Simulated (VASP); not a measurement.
# TaRu (Pm-3m) in VASP: electric field gradients with r2SCAN

Aim: the electric field gradients of TaRu with r2SCAN.

Everything below comes from runs of VASP 6.6.1. Logs are shortened: lines on timing, memory, paths and dates and some standing lists are left out, and cuts for length are marked.

### 1 The cell of the first run

The structure is cubic, space group Pm-3m (No. 221). Conventional cell: a = 2.611 Å, b = 2.611 Å, c = 2.611 Å, α = 90.00°, β = 90.00°, γ = 90.00°. Within 3.0 Å of Ta (site symmetry m-3m) lie 8 Ru at 2.26 Å and 6 Ta at 2.61 Å. Ru (site symmetry m-3m) has 8 Ta at 2.26 Å and 6 Ru at 2.61 Å within 3.0 Å.

### 2 Electric field gradients, r2SCAN (8.90 Å³/atom)

POSCAR reads:

```
TaRu
1.0
    2.6111768894      0.0000000000      0.0000000000
    0.0000000000      2.6111768894      0.0000000000
    0.0000000000      0.0000000000      2.6111768894
Ta Ru
1 1
Direct
    0.5000000000      0.5000000000      0.5000000000
    0.0000000000      0.0000000000      0.0000000000
```

INCAR.step1 reads:

```
PREC     = Accurate       # precision mode
ENCUT    = 520            # plane-wave cutoff, eV
ISMEAR   = -1             # smearing method
SIGMA    = 0.05           # smearing width, eV
LREAL    = F              # projectors in reciprocal space
LASPH    = T              # aspherical terms in the spheres
NELM     = 60             # most SCF steps
NBANDS   = 20             # bands
GGA      = PE             # functional
ALGO     = Normal         # electronic algorithm
EDIFF    = 1E-4           # SCF threshold, eV
LWAVE    = T              # write WAVECAR
LCHARG   = F              # write CHGCAR
```

INCAR.step2 reads:

```
PREC     = Accurate       # precision mode
ENCUT    = 520            # plane-wave cutoff, eV
EDIFF    = 1E-8           # SCF threshold, eV
ISMEAR   = -1             # smearing method
SIGMA    = 0.05           # smearing width, eV
LREAL    = F              # projectors in reciprocal space
LASPH    = T              # aspherical terms in the spheres
NELM     = 60             # most SCF steps
ALGO     = Normal         # electronic algorithm
ISIF     = 2              # what is computed and relaxed
LWAVE    = F              # write WAVECAR
LCHARG   = F              # write CHGCAR
METAGGA  = R2SCAN         # meta-GGA
LMIXTAU  = T            
LEFG     = T            
NBANDS   = 20             # bands
ISTART   = 1
```

KPOINTS reads:

```
Automatic mesh
0
Gamma
  11 11 11
```

Potentials or basis: VASP PAW PBE potentials, release 64 (Ta_pv, Ru_pv).

Launch:

```console
$ cat potpaw_PBE.64/Ta_pv/POTCAR potpaw_PBE.64/Ru_pv/POTCAR > POTCAR
$ cp INCAR.step1 INCAR
$ mpirun -np 1 vasp_std > vasp.out
$ cp INCAR.step2 INCAR
$ mpirun -np 1 vasp_std > vasp.out
```

OUTCAR:

```text
PREC = Accurate
   ENCUT = 520
   EDIFF = 1E-8
   ISMEAR = -1
   LREAL = F
   LASPH = T
   NELM = 60
   ISIF = 2
   METAGGA = R2SCAN
   ISTART = 1

 ion  position               nearest neighbor table
   1  0.500  0.500  0.500-   2 2.26   2 2.26   2 2.26   2 2.26   2 2.26   2 2.26   2 2.26   2 2.26

   2  0.000  0.000  0.000-   1 2.26   1 2.26   1 2.26   1 2.26   1 2.26   1 2.26   1 2.26   1 2.26

  LATTYP: Found a simple cubic cell.
 ALAT       =     2.6111768894

  Lattice vectors:

 A1 = (   2.6111768894,   0.0000000000,   0.0000000000)
 A2 = (   0.0000000000,   2.6111768894,   0.0000000000)
 A3 = (   0.0000000000,   0.0000000000,   2.6111768894)

Analysis of symmetry for initial positions (statically):
=====================================================================
 Subroutine PRICEL returns:
 Original cell was already a primitive cell.

 Routine SETGRP: Setting up the symmetry group for a
 simple cubic supercell.

 Subroutine GETGRP returns: Found 48 space group operations
 (whereof 48 operations were pure point group operations)
 out of a pool of 48 trial point group operations.

The static configuration has the point symmetry O_h .

Analysis of symmetry for dynamics (positions and initial velocities):
=====================================================================
 Subroutine PRICEL returns:
 Original cell was already a primitive cell.

 Routine SETGRP: Setting up the symmetry group for a
 simple cubic supercell.

 Subroutine GETGRP returns: Found 48 space group operations
 (whereof 48 operations were pure point group operations)
 out of a pool of 48 trial point group operations.

The dynamic configuration has the point symmetry O_h .

 Subroutine INISYM returns: Found 48 space group operations
 (whereof 48 operations are pure point group operations),
 and found     1 'primitive' translations

----------------------------------------------------------------------------------------

                                     Primitive cell

  volume of cell :      17.8036

  direct lattice vectors                    reciprocal lattice vectors
     2.611176889  0.000000000  0.000000000     0.382969076  0.000000000  0.000000000
     0.000000000  2.611176889  0.000000000     0.000000000  0.382969076  0.000000000
     0.000000000  0.000000000  2.611176889     0.000000000  0.000000000  0.382969076

  length of vectors
     2.611176889  2.611176889  2.611176889     0.382969076  0.382969076  0.382969076

  position of ions in fractional coordinates (direct lattice)
     0.500000000  0.500000000  0.500000000
     0.000000000  0.000000000  0.000000000

  ion indices of the primitive-cell ions
   primitive index   ion index
                 1           1
                 2           2

----------------------------------------------------------------------------------------

 KPOINTS: Automatic mesh

Automatic generation of k-mesh.
 Grid dimensions read from file:
 generate k-points for:   11   11   11

 Generating k-lattice:

  Cartesian coordinates                     Fractional coordinates (reciprocal lattice)
     0.034815371  0.000000000  0.000000000     0.090909091  0.000000000  0.000000000
     0.000000000  0.034815371  0.000000000     0.000000000  0.090909091  0.000000000
     0.000000000  0.000000000  0.034815371     0.000000000  0.000000000  0.090909091

  Length of vectors
     0.034815371  0.034815371  0.034815371

  Shift w.r.t. Gamma in fractional coordinates (k-lattice)
     0.000000000  0.000000000  0.000000000

 Subroutine IBZKPT returns following result:
 ===========================================

 Found     56 irreducible k-points:

 Following reciprocal coordinates:
            Coordinates               Weight
  0.000000  0.000000  0.000000      1.000000
  0.090909  0.000000  0.000000      6.000000
  0.181818  0.000000  0.000000      6.000000
  0.272727  0.000000  0.000000      6.000000
  0.363636  0.000000  0.000000      6.000000
  0.454545  0.000000  0.000000      6.000000
[... 16 lines left out ...]
  0.181818  0.090909  0.090909     24.000000
  0.272727  0.090909  0.090909     24.000000
 [... further k-points ...]
   k-points           NKPTS =     56   k-points in BZ     NKDIM =     56   number of bands    NBANDS=     20
   number of dos      NEDOS =    301   number of ions     NIONS =      2
   total plane-waves  NPLWV =   8000
   dimension x,y,z NGX =    20 NGY =   20 NGZ =   20
   dimension x,y,z NGXF=    40 NGYF=   40 NGZF=   40
   ions per type =               1   1
   NGX,Y,Z   is equivalent  to a cutoff of  12.73, 12.73, 12.73 a.u.
   NGXF,Y,Z  is equivalent  to a cutoff of  25.47, 25.47, 25.47 a.u.
 SYSTEM =  unknown system
   PREC   = accura    normal or accurate (medium, high low for compatibility)
   ISTART =      1    job   : 0-new  1-cont  2-samecut
   ICHARG =      0    charge: 1-file 2-atom 10-const
   ISPIN  =      1    spin polarized calculation?
   LNONCOLLINEAR =      F non collinear calculations
   LSORBIT =      F    spin-orbit coupling
   LASPH  =      T    aspherical Exc in radial PAW
   ENCUT  =  520.0 eV  38.22 Ry    6.18 a.u.   4.86  4.86  4.86*2*pi/ulx,y,z
   NELM   =     60;   NELMIN=  2; NELMDL=  0     # of ELM steps
   EDIFF  = 0.1E-07   stopping-criterion for ELM
   LREAL  =      F    real-space projection
   EDIFFG = 0.1E-06   stopping-criterion for IOM
   NSW    =      0    number of steps for IOM
   IBRION =     -1    ionic relax: 0-MD 1-quasi-New 2-CG
   NFREE  =      0    steps in history (QN), initial steepest desc. (CG)
   ISIF   =      2    stress and relaxation
   ISYM   =      2    0-nonsym 1-usesym 2-fastsym
   POTIM  = 0.5000    time-step for ionic-motion
   TEBEG  =    0.0;   TEEND  =   0.0 temperature during run
   PSTRESS=    0.0 pullay stress
   NELECT =      25.0000    total number of electrons
   NUPDOWN=      -1.0000    fix difference up-down
   EMIN   =  10.00;   EMAX   =-10.00  energy-range for DOS
   EFERMI =   0.00;   METHOD = LEGACY
   ISMEAR =    -1;   SIGMA  =   0.05  broadening in eV -4-tet -1-fermi 0-gaus
   EFERMI_NEDOS =   21; number of points for ismear=-14 and -15
   IALGO  =     38    algorithm
   IMIX   =      4    mixing-type and parameters
     AMIX     =   0.40;   BMIX     =  1.00
     AMIX_MAG =   1.60;   BMIX_MAG =  1.00
  volume/ion in A,a.u.               =       8.90        60.07
  Fermi-wavevector in a.u.,A,eV,Ry     =   1.833237  3.464315 45.725872  3.360757
  Thomas-Fermi vector in A             =   2.887109
   LORBIT       =      0    0 simple, 1 ext, 2 COOP (PROOUT), +10 PAW based schemes
   METAGGA = R2SCAN    functional components
   LHFCALC =     F    Hartree Fock is set to
   AEXX    =    0.0000 exact exchange contribution
   IVDW    =     0    specifies the selected vdW correction
   LEPSILON=     F    determine dielectric tensor
   LRPA    =     F    only Hartree local field effects (RPA)
 non-spin polarized calculation
  energy-cutoff  :      520.00
  volume of cell :       17.80
 maximum number of plane-waves:       491
 NGX is ok and might be reduce to    20
   NGX =  9   NGY =  9   NGZ =  9

 number of electron      24.9999994 magnetization

 Free energy of the ion-electron system (eV)
  ---------------------------------------------------
  ext. energy  EPLUGINS =         0.00000000
  ---------------------------------------------------
  free energy    TOTEN  =       -61.49437886 eV

  energy without entropy =      -61.48587809  energy(sigma->0) =      -61.49012848

 E-fermi :  19.0872     XC(G=0): -18.5164

 val. band max:       19.0088481309   @ k =   0.2727   0.2727   0.0909
 cond. band min:      19.0949626959   @ k =   0.4545   0.1818   0.0909
 fundamental gap:      0.0861145650
 Fermi energy:        19.0871795303

 k-point     1 :       0.0000    0.0000    0.0000
  band No.  band energies     occupation
      1     -27.4928      2.00000
      2     -27.4928      2.00000
      3     -27.4928      2.00000
      4     -16.5028      2.00000
      5     -16.5028      2.00000
      6     -16.5028      2.00000
[... 12 lines left out ...]
     19      31.3137      0.00000
     20      34.1513      0.00000

 k-point     2 :       0.0909    0.0000    0.0000
  band No.  band energies     occupation
      1     -27.5471      2.00000
      2     -27.4696      2.00000
      3     -27.4696      2.00000
      4     -16.7414      2.00000
      5     -16.5339      2.00000
      6     -16.5339      2.00000
[... 498 lines left out ...]
 k-point    24 :       0.2727    0.0909    0.0909
  band No.  band energies     occupation
      1     -27.9266      2.00000
      2     -27.4070      2.00000
      3     -27.3586      2.00000
      4     -18.0507      2.00000
      5     -16.8893      2.00000
      6     -16.8043      2.00000
[... 12 lines left out ...]
     19      31.2991      0.00000
     20      32.0754      0.00000

 [... further k-points ...]

------------------------ aborting loop because EDIFF is reached ----------------------------------------

  FORCE on cell =-STRESS in cart. coord.  units (eV):
  Direction    XX          YY          ZZ          XY          YZ          ZX
  --------------------------------------------------------------------------------------
  -------------------------------------------------------------------------------------
  Total       55.7663226     55.7663226     55.7663226      0.0000000      0.0000000      0.0000000
  in kB     5018.4974634   5018.4974634   5018.4974634      0.0000000      0.0000000      0.0000000
  external PRESSURE =    5018.4974634 kB  Pullay stress =       0.0000000 kB

 VOLUME and BASIS-vectors are now :
 -----------------------------------------------------------------------------
  energy-cutoff  :      520.00
  volume of cell :       17.80
      direct lattice vectors                 reciprocal lattice vectors
     2.611176889  0.000000000  0.000000000     0.382969076  0.000000000  0.000000000
     0.000000000  2.611176889  0.000000000     0.000000000  0.382969076  0.000000000
     0.000000000  0.000000000  2.611176889     0.000000000  0.000000000  0.382969076

 POSITION                                       TOTAL-FORCE (eV/Angst)
 -----------------------------------------------------------------------------------
      1.30559      1.30559      1.30559         0.000000      0.000000      0.000000
      0.00000      0.00000      0.00000         0.000000      0.000000      0.000000
 -----------------------------------------------------------------------------------
    total drift:                               -0.000000      0.000000     -0.000000

  FREE ENERGIE OF THE ION-ELECTRON SYSTEM (eV)
  ---------------------------------------------------
  free  energy   TOTEN  =       -61.4943788645 eV

  energy  without entropy=      -61.4858780873  energy(sigma->0) =      -61.49012848

 Electric field gradients (V/A^2)
---------------------------------------------------------------------
 ion       V_xx      V_yy      V_zz      V_xy      V_xz      V_yz
---------------------------------------------------------------------
   1      -0.000     0.000     0.000    -0.000    -0.000    -0.000
   2       0.000     0.000     0.000    -0.000    -0.000    -0.000
---------------------------------------------------------------------

 Electric field gradients after diagonalization (V/A^2)
 (convention: |V_zz| > |V_xx| > |V_yy|)
----------------------------------------------------------------------
 ion       V_xx      V_yy      V_zz     asymmetry (V_yy - V_xx)/ V_zz
----------------------------------------------------------------------
   1       0.000    -0.000     0.000      -0.387
   2       0.000     0.000     0.000      -0.092
----------------------------------------------------------------------

           NMR quadrupolar parameters

 Cq : quadrupolar parameter    Cq=e*Q*V_zz/h
 eta: asymmetry parameters     (V_yy - V_xx)/ V_zz
 Q  : nuclear electric quadrupole moment in mb (millibarn)
----------------------------------------------------------------------
 ion       Cq(MHz)       eta       Q (mb)
----------------------------------------------------------------------
   1       0.000      -0.387       1.000
   2       0.000      -0.092       1.000
----------------------------------------------------------------------
```

It took 2.1 min on 1 thread of Intel Xeon 8259CL, shared host; peak memory 0.14 GiB.

Results:

```yaml
Free_energy: -61.4944 eV
Pressure: 501.8 GPa
Band_gap_on_the_k_mesh: zero (an odd number of electrons rules out a gap without spin polarisation)
Largest_electric_field_gradient_by_atom: zero within the noise of the run
```

Caveat: the cell stands under pressure; an empty level that is flat over the whole mesh marks a ghost state of the potentials, not a band; the PAW data sets were made with another functional, which shifts forces and pressure a little; spin-orbit coupling is left out, which moves the levels of the heavy elements.
